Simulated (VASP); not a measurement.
# MgCd3 (P-6m2) in VASP: notebook

Aim: see how the results for MgCd3 move with the level of theory and the settings. Levels: BLYP+D3(BJ), r2SCAN. Tasks: relaxation of cell and atoms.

Everything below comes from runs of VASP 6.6.1. Logs are shortened: lines on timing, memory, paths and dates and some standing lists are left out, and cuts for length are marked.

## 1. The cell of the first run

The structure is hexagonal, space group P-6m2 (No. 187). Conventional cell: a = 3.135 Å, b = 3.135 Å, c = 10.038 Å, α = 90.00°, β = 90.00°, γ = 120.00°. Mg (site symmetry -6m2) has 6 Cd at 3.08 Å and 6 Mg at 3.13 Å within 4.0 Å. Cd (site symmetry -6m2) has 12 Cd at 3.11 to 3.13 Å within 4.1 Å. Cd (site symmetry 3m) has 3 Mg at 3.08 Å and 9 Cd at 3.11 to 3.13 Å within 4.0 Å.

## 2. Relaxation of cell and atoms, BLYP+D3(BJ)

Input file INCAR:

```
SYSTEM = MgCd3
PREC = Accurate
ENCUT = 600
EDIFF = 1E-6
ISMEAR = 1
SIGMA = 0.1
LREAL = .FALSE.
LASPH = .TRUE.
NELM = 60
ALGO = Normal
ISIF = 3
LWAVE = .FALSE.
LCHARG = .FALSE.
GGA = B5
ALDAX = 1.0
AGGAX = 1.0
AGGAC = 1.0
ALDAC = 0.0
IVDW = 12
VDW_S6 = 1.0
VDW_S8 = 2.6996
VDW_A1 = 0.4298
VDW_A2 = 4.2359
IBRION = 2
NSW = 80
EDIFFG = -0.01
```

Input file KPOINTS:

```
regular mesh
0
G
  9 9 3
  0 0 0
```

Input file POSCAR:

```
MgCd3
1.0
    3.1345799500      0.0000000000      0.0000000000
   -1.5672899800      2.7146258700      0.0000000000
    0.0000000000      0.0000000000     10.0384094600
Mg Cd
1 3
Direct
    0.0000000000      0.0000000000      0.5000000000
    0.0000000000      0.0000000000      0.0000000000
    0.6666666667      0.3333333333      0.7477864600
    0.6666666667      0.3333333333      0.2522135400
```

Potentials or basis: VASP PAW PBE potentials, release 64 (Mg, Cd).

On the command line:

```console
$ cat potpaw_PBE.64/Mg/POTCAR potpaw_PBE.64/Cd/POTCAR > POTCAR
$ mpirun -np 1 vasp_std > vasp.out
```

OUTCAR:

```text
SYSTEM = MgCd3
   PREC = Accurate
   ENCUT = 600
   EDIFF = 1E-6
   ISMEAR = 1
   LREAL = .FALSE.
   LASPH = .TRUE.
   NELM = 60
   ISIF = 3
   GGA = B5
   IVDW = 12
   IBRION = 2
   NSW = 80
   EDIFFG = -0.01
 IVDW          = 12

 ion  position               nearest neighbor table
   1  0.000  0.000  0.500-   3 3.08   4 3.08   3 3.08   4 3.08   3 3.08   4 3.08
   2  0.000  0.000  0.000-   3 3.11   4 3.11   3 3.11   4 3.11   3 3.11   4 3.11
   3  0.667  0.333  0.748-   1 3.08   1 3.08   1 3.08   2 3.11   2 3.11   2 3.11
   4  0.667  0.333  0.252-   1 3.08   1 3.08   1 3.08   2 3.11   2 3.11   2 3.11

  LATTYP: Found a hexagonal cell.
 ALAT       =     3.1345799500
 C/A-ratio  =     3.2024735754

  Lattice vectors:

 A1 = (   3.1345799500,   0.0000000000,   0.0000000000)
 A2 = (  -1.5672899800,   2.7146258700,   0.0000000000)
 A3 = (   0.0000000000,   0.0000000000,  10.0384094600)

Analysis of symmetry for initial positions (statically):
=====================================================================
 Subroutine PRICEL returns:
 Original cell was already a primitive cell.

 Routine SETGRP: Setting up the symmetry group for a
 hexagonal supercell.

 Subroutine GETGRP returns: Found 12 space group operations
 (whereof 12 operations were pure point group operations)
 out of a pool of 24 trial point group operations.

The static configuration has the point symmetry D_3h.

Analysis of symmetry for dynamics (positions and initial velocities):
=====================================================================
 Subroutine PRICEL returns:
 Original cell was already a primitive cell.

 Routine SETGRP: Setting up the symmetry group for a
 hexagonal supercell.

 Subroutine GETGRP returns: Found 12 space group operations
 (whereof 12 operations were pure point group operations)
 out of a pool of 24 trial point group operations.

The dynamic configuration has the point symmetry D_3h.

 Subroutine INISYM returns: Found 12 space group operations
 (whereof 12 operations are pure point group operations),
 and found     1 'primitive' translations

----------------------------------------------------------------------------------------

                                     Primitive cell

  volume of cell :      85.4190

  direct lattice vectors                    reciprocal lattice vectors
     3.134579950  0.000000000  0.000000000     0.319022011  0.184187444  0.000000000
    -1.567289980  2.714625870  0.000000000     0.000000000  0.368374888  0.000000000
     0.000000000  0.000000000 10.038409460     0.000000000  0.000000000  0.099617375

  length of vectors
     3.134579950  3.134579955 10.038409460     0.368374888  0.368374888  0.099617375

  position of ions in fractional coordinates (direct lattice)
     0.000000000  0.000000000  0.500000000
     0.000000000  0.000000000  0.000000000
     0.666666667  0.333333333  0.747786460
     0.666666667  0.333333333  0.252213540

  ion indices of the primitive-cell ions
   primitive index   ion index
                 1           1
                 2           2
                 3           3
                 4           4

----------------------------------------------------------------------------------------

 KPOINTS: regular mesh

Automatic generation of k-mesh.
 Grid dimensions read from file:
 generate k-points for:    9    9    3

 Generating k-lattice:

  Cartesian coordinates                     Fractional coordinates (reciprocal lattice)
     0.035446890  0.020465272  0.000000000     0.111111111  0.000000000  0.000000000
     0.000000000  0.040930543  0.000000000     0.000000000  0.111111111  0.000000000
     0.000000000  0.000000000  0.033205792     0.000000000  0.000000000  0.333333333

  Length of vectors
     0.040930543  0.040930543  0.033205792

  Shift w.r.t. Gamma in fractional coordinates (k-lattice)
     0.000000000  0.000000000  0.000000000

 Subroutine IBZKPT returns following result:
 ===========================================

 Found     24 irreducible k-points:

 Following reciprocal coordinates:
            Coordinates               Weight
  0.000000  0.000000  0.000000      1.000000
  0.111111 -0.000000  0.000000      6.000000
  0.222222 -0.000000  0.000000      6.000000
  0.333333  0.000000  0.000000      6.000000
  0.444444 -0.000000  0.000000      6.000000
  0.111111  0.111111  0.000000      6.000000
[... 16 lines left out ...]
  0.333333  0.222222  0.333333     24.000000
  0.333333  0.333333  0.333333      4.000000
   k-points           NKPTS =     24   k-points in BZ     NKDIM =     24   number of bands    NBANDS=     23
   number of dos      NEDOS =    301   number of ions     NIONS =      4
   total plane-waves  NPLWV =  62720
   dimension x,y,z NGX =    28 NGY =   28 NGZ =   80
   dimension x,y,z NGXF=    56 NGYF=   56 NGZF=  160
   ions per type =               1   3
   NGX,Y,Z   is equivalent  to a cutoff of  14.85, 14.85, 13.25 a.u.
   NGXF,Y,Z  is equivalent  to a cutoff of  29.70, 29.70, 26.50 a.u.
 SYSTEM =  MgCd3
   PREC   = accura    normal or accurate (medium, high low for compatibility)
   ISTART =      0    job   : 0-new  1-cont  2-samecut
   ICHARG =      2    charge: 1-file 2-atom 10-const
   ISPIN  =      1    spin polarized calculation?
   LNONCOLLINEAR =      F non collinear calculations
   LSORBIT =      F    spin-orbit coupling
   LASPH  =      T    aspherical Exc in radial PAW
   ENCUT  =  600.0 eV  44.10 Ry    6.64 a.u.   6.26  6.26 20.05*2*pi/ulx,y,z
   NELM   =     60;   NELMIN=  2; NELMDL= -5     # of ELM steps
   EDIFF  = 0.1E-05   stopping-criterion for ELM
   LREAL  =      F    real-space projection
   EDIFFG = -.1E-01   stopping-criterion for IOM
   NSW    =     80    number of steps for IOM
   IBRION =      2    ionic relax: 0-MD 1-quasi-New 2-CG
   NFREE  =      1    steps in history (QN), initial steepest desc. (CG)
   ISIF   =      3    stress and relaxation
   ISYM   =      2    0-nonsym 1-usesym 2-fastsym
   POTIM  = 0.5000    time-step for ionic-motion
   TEBEG  =    0.0;   TEEND  =   0.0 temperature during run
   PSTRESS=    0.0 pullay stress
   NELECT =      38.0000    total number of electrons
   NUPDOWN=      -1.0000    fix difference up-down
   EMIN   =  10.00;   EMAX   =-10.00  energy-range for DOS
   EFERMI =   0.00;   METHOD = LEGACY
   ISMEAR =     1;   SIGMA  =   0.10  broadening in eV -4-tet -1-fermi 0-gaus
   EFERMI_NEDOS =   21; number of points for ismear=-14 and -15
   IALGO  =     38    algorithm
   IMIX   =      4    mixing-type and parameters
     AMIX     =   0.40;   BMIX     =  1.00
     AMIX_MAG =   1.60;   BMIX_MAG =  1.00
  volume/ion in A,a.u.               =      21.35       144.11
  Fermi-wavevector in a.u.,A,eV,Ry     =   1.249735  2.361657 21.250092  1.561838
  Thomas-Fermi vector in A             =   2.383762
   LORBIT       =      0    0 simple, 1 ext, 2 COOP (PROOUT), +10 PAW based schemes
   GGA     = B5    functional components
   LHFCALC =     F    Hartree Fock is set to
   AEXX    =    0.0000 exact exchange contribution
   IVDW    =    12    specifies the selected vdW correction
   LEPSILON=     F    determine dielectric tensor
   LRPA    =     F    only Hartree local field effects (RPA)
 conjugate gradient relaxation of ions
 non-spin polarized calculation
 Methfessel and Paxton  Order N= 1 SIGMA  =   0.10
  energy-cutoff  :      600.00
  volume of cell :       85.42
 maximum number of plane-waves:      2890
 NGX is ok and might be reduce to    28
   NGX = 13   NGY = 13   NGZ = 41

--------------------------------------- Ionic step        1  -------------------------------------------

 number of electron      37.9999999 magnetization

 Free energy of the ion-electron system (eV)
  ---------------------------------------------------
  ext. energy  EPLUGINS =         0.00000000
  ---------------------------------------------------
  free energy    TOTEN  =        -0.96076281 eV

  energy without entropy =       -0.96148404  energy(sigma->0) =       -0.96100322

 E-fermi :   3.6031     XC(G=0):  -9.9718

 val. band max:        3.3815415635   @ k =   0.3333   0.3333   0.3333
 cond. band min:       3.6473091254   @ k =   0.3333   0.3333   0.3333
 fundamental gap:      0.2657675619
 Fermi energy:         3.6031362321

 k-point     1 :       0.0000    0.0000    0.0000
  band No.  band energies     occupation
      1      -6.2074      2.00000
      2      -6.0012      2.00000
      3      -5.8382      2.00000
      4      -5.7524      2.00000
      5      -5.7524      2.00000
      6      -5.7302      2.00000
[... 732 lines left out ...]
  FREE ENERGIE OF THE ION-ELECTRON SYSTEM (eV)
  ---------------------------------------------------
  free  energy   TOTEN  =        -4.7212186471 eV

  energy  without entropy=       -4.7239922919  energy(sigma->0) =       -4.72214320

[... ionic steps 4 to 10 ...]

--------------------------------------- Ionic step       11  -------------------------------------------

 number of electron      38.0000001 magnetization

------------------------ aborting loop because EDIFF is reached ----------------------------------------

 Edisp (eV)   -3.84405

 E8    (eV) :    -2.8457
[... 73 lines left out ...]
  energy  without entropy=       -4.7335899223  energy(sigma->0) =       -4.73164983

--------------------------------------- Ionic step       13  -------------------------------------------

 number of electron      38.0000001 magnetization

 Free energy of the ion-electron system (eV)
  ---------------------------------------------------
  ext. energy  EPLUGINS =         0.00000000
  ---------------------------------------------------
  free energy    TOTEN  =        -0.90080795 eV

  energy without entropy =       -0.90360007  energy(sigma->0) =       -0.90173866

 E-fermi :   3.5976     XC(G=0): -10.0808

 val. band max:        3.5192073964   @ k =   0.2222  -0.0000   0.0000
 cond. band min:       3.7276902919   @ k =   0.3333   0.3333   0.3333
 fundamental gap:      0.2084828955
 Fermi energy:         3.5975853606

 k-point     1 :       0.0000    0.0000    0.0000
  band No.  band energies     occupation
      1      -6.0923      2.00000
      2      -5.9208      2.00000
      3      -5.7465      2.00000
      4      -5.6239      2.00000
      5      -5.6239      2.00000
      6      -5.6232      2.00000
[... 648 lines left out ...]
  FREE ENERGIE OF THE ION-ELECTRON SYSTEM (eV)
  ---------------------------------------------------
  free  energy   TOTEN  =        -4.7307929244 eV

  energy  without entropy=       -4.7335850412  energy(sigma->0) =       -4.73172363

 reached required accuracy - stopping structural energy minimisation
```

It took 6 min on 1 thread of Intel Xeon 6975P-C (Granite Rapids), shared host; peak memory 0.28 GiB.

Results:

```yaml
Free_energy: -4.7308 eV
Relaxed_volume: 20.87 Å³/atom
Relaxed_cell: a = 3.123 Å, b = 3.123 Å, c = 9.881 Å, α = 90.00°, β = 90.00°, γ = 120.00°
Space_group_after_relaxing_to_0.1_Å: P-6m2 (No. 187)
Energy_gained_by_relaxing: 6.2 meV/atom
Ionic_steps: 13
Pressure_after_relaxing: 0.0 GPa
Band_gap_on_the_k_mesh: zero (bands 19 and 20 overlap by 2.54 eV)
Dispersion_energy_per_atom: -0.957 eV
```

Forces on the atoms (eV/Å):
```
Mg   0.000  0.000  0.000
Cd   0.000  0.000  0.000
Cd   0.000  0.000  0.002
Cd   0.000  0.000 -0.002
```

The path:
| step | energy change (eV) | largest force (eV/Å) | pressure (GPa) | volume (Å³) |
| --- | --- | --- | --- | --- |
| 1 | 0.0000 | 0.2090 | -1.01 | 85.42 |
| 2 | -0.0135 | 0.1913 | -0.11 | 83.76 |
| 3 | -0.0151 | 0.1838 | 0.22 | 83.16 |
| 4 | -0.0120 | 0.1715 | 1.05 | 81.96 |
| 5 | -0.0149 | 0.1842 | 0.43 | 82.90 |
| 6 | -0.0193 | 0.1327 | 0.23 | 83.13 |
| 7 | -0.0224 | 0.0572 | -0.04 | 83.47 |
| 8 | -0.0226 | 0.0366 | -0.12 | 83.57 |
| 9 | -0.0242 | 0.0142 | 0.04 | 83.35 |
| 10 | -0.0245 | 0.0069 | 0.20 | 83.11 |
| 11 | -0.0246 | 0.0027 | 0.13 | 83.17 |
| 12 | -0.0246 | 0.0014 | 0.12 | 83.19 |
| 13 | -0.0247 | 0.0024 | -0.04 | 83.48 |

Final structure:
```xyz
4
Lattice="3.1234 0.0000 0.0000 -1.5617 2.7049 0.0000 0.0000 0.0000 9.8806" Properties=species:S:1:pos:R:3 pbc="T T T"
Mg   -1.5617    2.7049    4.9403
Cd   -1.5617    2.7049    9.8806
Cd    1.5617    0.9016    7.3222
Cd    1.5617    0.9016    2.5585
```

Levels at points of the mesh, in eV from the Fermi level:
```csv
k point,band 15,band 16,band 17,band 18,band 19,band 20,band 21,band 22,band 23
"(0.00, 0.00, 0.00)",-8.54,-8.54,-7.06,-6.53,-1.98,-0.87,6.27,7.24,11.43
```

Caveat: the PAW data sets were made with another functional, which shifts forces and pressure a little.

## 3. Relaxation of cell and atoms, r2SCAN

POSCAR is that of step 2.

Input file INCAR.step1:

```
PREC = Accurate ; ENCUT = 600
ISMEAR = 1 ; SIGMA = 0.1
LREAL = False ; LASPH = True
NELM = 60 ; GGA = PE
ALGO = Normal ; EDIFF = 1E-4
LWAVE = True ; LCHARG = False
```

Input file INCAR.step2:

```
PREC = Accurate ; ENCUT = 600
EDIFF = 1E-7 ; ISMEAR = 1
SIGMA = 0.1 ; LREAL = False
LASPH = True ; NELM = 60
ALGO = Normal ; ISIF = 3
LWAVE = False ; LCHARG = False
METAGGA = R2SCAN ; LMIXTAU = True
IBRION = 2 ; NSW = 80
EDIFFG = -0.01 ; ISTART = 1
```

Input file KPOINTS:

```
Automatic mesh
0
Gamma
  9 9 3
```

Potentials or basis: VASP PAW PBE potentials, release 64 (Mg, Cd).

On the command line:

```console
$ cat potpaw_PBE.64/Mg/POTCAR potpaw_PBE.64/Cd/POTCAR > POTCAR
$ cp INCAR.step1 INCAR
$ mpirun -np 1 vasp_std > vasp.out
$ cp INCAR.step2 INCAR
$ mpirun -np 1 vasp_std > vasp.out
```

Run time: 9.8 min. Hardware: 1 thread of Intel Xeon 6975P-C (Granite Rapids), shared host; peak memory 0.3 GiB.

It converged, with:

| Property | Result |
| --- | --- |
| Free energy | -64.5093 eV |
| Relaxed volume | 21.42 Å³/atom |
| Relaxed cell | a = 3.150 Å, b = 3.150 Å, c = 9.971 Å, α = 90.00°, β = 90.00°, γ = 120.00° |
| Space group after relaxing (to 0.1 Å) | P-6m2 (No. 187) |
| Energy gained by relaxing | 0.6 meV/atom |
| Ionic steps | 6 |
| Pressure after relaxing | 0.0 GPa |
| Largest force after relaxing | 0.009 eV/Å |
| Band gap on the k mesh | zero (bands 19 and 20 overlap by 2.53 eV) |

Forces in eV/Å, atoms in the order of the input:
```
Mg   0.000  0.000  0.000
Cd   0.000  0.000  0.000
Cd   0.000  0.000 -0.009
Cd   0.000  0.000  0.009
```

Step by step:
| step | energy change (eV) | largest force (eV/Å) | pressure (GPa) | volume (Å³) |
| --- | --- | --- | --- | --- |
| 1 | 0.0000 | 0.0256 | 0.16 | 85.42 |
| 2 | -0.0022 | 0.0155 | 0.00 | 85.68 |
| 3 | -0.0024 | 0.0113 | -0.07 | 85.78 |
| 4 | -0.0024 | 0.0107 | -0.08 | 85.80 |
| 5 | -0.0024 | 0.0103 | -0.08 | 85.81 |
| 6 | -0.0025 | 0.0090 | 0.00 | 85.66 |

Final structure:
```
CELL_PARAMETERS angstrom
3.14956 0.00000 0.00000
-1.57478 2.72760 0.00000
0.00000 0.00000 9.97142
ATOMIC_POSITIONS crystal
Mg 0.00000 0.00000 0.50000
Cd 0.00000 0.00000 0.00000
Cd 0.66667 0.33333 0.74755
Cd 0.66667 0.33333 0.25245
```

Levels at points of the mesh, in eV from the Fermi level:
```tsv
k point	band 16	band 17	band 18	band 19	band 20	band 21	band 22	band 23
(0.00, 0.00, 0.00)	-8.92	-7.38	-6.83	-2.30	-0.89	6.39	7.38	12.06
```

Caveat: the PAW data sets were made with another functional, which shifts forces and pressure a little.

The gap in the log of VASP goes by the Fermi energy; the results here count the filled bands.